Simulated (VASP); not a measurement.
# CaMg (P-6m2) in VASP: notebook, part 2 of 2

VASP 6.6.1. The steps go on from the part before.

## 6. Single point, PBEsol

This run uses another cell than the first one, of 31.89 Å³/atom.

INCAR reads:

```
  ALGO = Normal
  EDIFF = 1E-6
  ENCUT = 600
  GGA = PS
  GGA_COMPAT = F
  ISIF = 2
  ISMEAR = 0
  LASPH = T
  LCHARG = F
  LREAL = F
  LWAVE = F
  NBANDS = 13
  NELM = 120
  PREC = Accurate
  SIGMA = 0.15
```

KPOINTS reads:

```
k-points
0
Gamma
  15 15 8
```

POSCAR reads:

```
CaMg
1.0
    3.6808000000      0.0000000000      0.0000000000
   -1.8404000000      3.1876663062      0.0000000000
    0.0000000000      0.0000000000      5.4359000000
Ca Mg
1 1
Direct
    0.0000000000      0.0000000000      0.5000000000
    0.6666666667      0.3333333333      0.0000000000
```

Potentials or basis: VASP PAW PBE potentials, release 64 (Ca_sv, Mg).

Command:

```
$ cat potpaw_PBE.64/Ca_sv/POTCAR potpaw_PBE.64/Mg/POTCAR > POTCAR
$ mpirun -np 1 vasp_std > vasp.out
```

OUTCAR:

```text
EDIFF = 1E-6
   ENCUT = 600
   GGA = PS
   ISIF = 2
   ISMEAR = 0
   LASPH = T
   LREAL = F
   NELM = 120
   PREC = Accurate

 ion  position               nearest neighbor table
   1  0.000  0.000  0.500-
   2  0.667  0.333  0.000-

  LATTYP: Found a hexagonal cell.
 ALAT       =     3.6808000000
 C/A-ratio  =     1.4768256901

  Lattice vectors:

 A1 = (   3.6808000000,   0.0000000000,   0.0000000000)
 A2 = (  -1.8404000000,   3.1876663062,   0.0000000000)
 A3 = (   0.0000000000,   0.0000000000,   5.4359000000)

Analysis of symmetry for initial positions (statically):
=====================================================================
 Subroutine PRICEL returns:
 Original cell was already a primitive cell.

 Routine SETGRP: Setting up the symmetry group for a
 hexagonal supercell.

 Subroutine GETGRP returns: Found 12 space group operations
 (whereof 12 operations were pure point group operations)
 out of a pool of 24 trial point group operations.

The static configuration has the point symmetry D_3h.

Analysis of symmetry for dynamics (positions and initial velocities):
[... 172 lines left out ...]
      4     -20.2881      2.00000
      5      -3.0801      2.00000
      6       1.5238      2.00000
      7       2.0064      1.83605
      8       4.7838      0.00000
      9       4.7838      0.00000
     10       6.0405      0.00000
     11       6.0405      0.00000
     12       7.1199      0.00000
     13      11.0322      0.00000
[... 354 lines left out ...]
  band No.  band energies     occupation
      1     -39.2746      2.00000
      2     -20.4679      2.00000
      3     -20.3807      2.00000
      4     -20.3615      2.00000
      5       0.7195      2.00000
      6       1.0856      2.00000
      7       2.7713      0.00000
      8       2.8656      0.00000
      9       4.2799      0.00000
     10       5.4010      0.00000
     11       5.7271      0.00000
     12       7.0096      0.00000
     13       7.0759      0.00000

 [... further k-points ...]

------------------------ aborting loop because EDIFF is reached ----------------------------------------

  FORCE on cell =-STRESS in cart. coord.  units (eV):
  Direction    XX          YY          ZZ          XY          YZ          ZX
  --------------------------------------------------------------------------------------
  -------------------------------------------------------------------------------------
  Total       -0.0659147     -0.0659147      0.2290972      0.0000000     -0.0000000      0.0000000
  in kB       -1.6557932     -1.6557931      5.7549791      0.0000000     -0.0000000      0.0000000
  external PRESSURE =       0.8144643 kB  Pullay stress =       0.0000000 kB

 VOLUME and BASIS-vectors are now :
 -----------------------------------------------------------------------------
  energy-cutoff  :      600.00
  volume of cell :       63.78
      direct lattice vectors                 reciprocal lattice vectors
     3.680800000  0.000000000  0.000000000     0.271680070  0.156854561  0.000000000
    -1.840400000  3.187666306  0.000000000     0.000000000  0.313709123  0.000000000
     0.000000000  0.000000000  5.435900000     0.000000000  0.000000000  0.183962177

 POSITION                                       TOTAL-FORCE (eV/Angst)
 -----------------------------------------------------------------------------------
      0.00000      0.00000      2.71795         0.000000      0.000000      0.000000
      1.84040      1.06256      0.00000        -0.000000     -0.000000      0.000000
 -----------------------------------------------------------------------------------
    total drift:                                0.000000     -0.000000     -0.000000

  FREE ENERGIE OF THE ION-ELECTRON SYSTEM (eV)
  ---------------------------------------------------
  free  energy   TOTEN  =        -3.7540432572 eV

  energy  without entropy=       -3.7368940862  energy(sigma->0) =       -3.74546867
```

OSZICAR:

```text
N       E                     dE             d eps       ncg     rms          rms(c)
DAV:   1     0.808310582961E+02    0.80831E+02   -0.60264E+03  3510   0.868E+02
DAV:   2     0.143082764866E+00   -0.80688E+02   -0.79481E+02  3980   0.224E+02
DAV:   3    -0.379178014358E+01   -0.39349E+01   -0.38945E+01  6535   0.391E+01
DAV:   4    -0.388670421497E+01   -0.94924E-01   -0.94674E-01  4141   0.531E+00
DAV:   5    -0.388889950236E+01   -0.21953E-02   -0.21951E-02  5441   0.655E-01    0.234E+00
DAV:   6    -0.376529258516E+01    0.12361E+00   -0.28697E-01  4310   0.227E+00    0.152E+00
DAV:   7    -0.375632622609E+01    0.89664E-02   -0.33209E-02  4801   0.110E+00    0.721E-01
DAV:   8    -0.375406422898E+01    0.22620E-02   -0.56330E-03  3965   0.782E-01    0.390E-02
DAV:   9    -0.375403974767E+01    0.24481E-04   -0.43050E-04  5678   0.114E-01    0.362E-02
DAV:  10    -0.375404552039E+01   -0.57727E-05   -0.35283E-05  4051   0.621E-02    0.111E-02
DAV:  11    -0.375404314924E+01    0.23711E-05   -0.38957E-06  4138   0.212E-02    0.423E-03
DAV:  12    -0.375404325720E+01   -0.10796E-06   -0.67918E-08  2255   0.211E-03
   1 F= -.37540433E+01 E0= -.37454687E+01  d E =-.171492E-01
```

Run time: 2.7 min. Hardware: 1 thread of Intel Xeon 8259CL, shared host; peak memory 0.31 GiB.

Results:

```yaml
Free_energy: -3.7540 eV
Pressure: 0.1 GPa
Band_gap_on_the_k_mesh: zero (bands 6 and 7 overlap by 0.77 eV)
```

Stress tensor (GPa, compression positive):
```
-0.17  0.00  0.00
 0.00 -0.17  0.00
 0.00  0.00  0.58
```

Caveat: the PAW data sets were made with another functional, which shifts forces and pressure a little.

## 7. Summary

| cell | gap on the mesh (eV) | pressure (GPa) |
| --- | --- | --- |
| a = 3.717, b = 3.717, c = 5.252 Å, angles 90.0, 90.0, 120.0°, 2 atoms | none | 0.6 |
| a = 3.736, b = 3.735, c = 5.196 Å, angles 90.0, 90.0, 120.0°, 2 atoms | none | 0.7 |
| a = 3.608, b = 3.608, c = 5.620 Å, angles 90.0, 90.0, 120.0°, 2 atoms | none | 0.0 |
| a = 3.571, b = 3.571, c = 5.712 Å, angles 90.0, 90.0, 120.0°, 2 atoms | none | 0.0 |
| a = 3.681, b = 3.681, c = 5.436 Å, angles 90.0, 90.0, 120.0°, 2 atoms | none | 0.1 |

Alike in all rows: task single point; level PBEsol; potentials or basis VASP PAW PBE potentials, release 64 (Ca_sv, Mg); no spin polarisation; k mesh 15 × 15 × 8; cutoff (eV) 600; smearing gaussian 0.15 eV.

Caveats: the PAW data sets were made with another functional, which shifts forces and pressure a little.

Absolute energies hang on the potentials; compare differences alone.
